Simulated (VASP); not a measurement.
## FeB2 under changes of volume

One of the cells (8.286 Å³/atom); the others are scaled copies at fixed shape and fractional positions:

```xyz
3
Lattice="3.0652 0.0000 0.0000 -1.5326 2.6545 0.0000 0.0000 0.0000 3.0551" Properties=species:S:1:pos:R:3 pbc="T T T"
Fe    0.0000    0.0000    0.0000
B     1.5326    0.8848    1.5275
B     0.0000    1.7697    1.5275
```

- Program: VASP 6.6.1
- Functional: PBE
- Potentials or basis: VASP PAW PBE potentials, release 64 (Fe, B)
- Cutoff: 520 eV
- k mesh: 10 × 10 × 9
- Occupations: fermi-dirac, width 0.05 eV
- Spin: collinear spin, ferromagnetic start
- Starting moments: [3.0, 0.0, 0.0] μB

```tsv
volume (Å³/atom)	energy over the lowest point (meV/atom)	pressure (GPa)	moment (μB per cell)
7.636	0.00	-7.2	1.00
7.799	6.09	-6.3	1.87
7.961	13.62	-9.2	2.08
8.286	36.07	-14.2	2.44
8.448	?	?	?
8.611	70.09	-19.7	2.59
```

Problem. What does the run at 8.448 Å³/atom give?

Solution. Energy over the lowest point 51.57 meV/atom; pressure -17.0 GPa; moment 2.53 μB per cell.

Worked out: A Birch-Murnaghan fit of order 3 (a polynomial in V^(-2/3)) to the other rows has no minimum within the range. It gives 51.43 meV/atom at 8.448 Å³/atom, against the run's 51.57, and -dE/dV = -16.7 GPa, against -17.0. A parabola through the other rows of the moment, of slope -0.0527 μB per Å³/atom there, gives 2.61 μB, against the run's 2.53.

Energies are extrapolated to zero smearing.

Caveats: a cell with one magnetic atom can't hold antiferromagnetic order, which such compounds often take.

Run times: 6 timed runs behind this (PBE equation of state; inputs of 3 atoms) took 37 to 93 s of wall time each (median 46 s), on one MPI rank of Intel Xeon Platinum 8488C (Sapphire Rapids). Launch command: `mpirun -np 1 vasp_std > vasp.out`. The hosts were shared with other jobs.
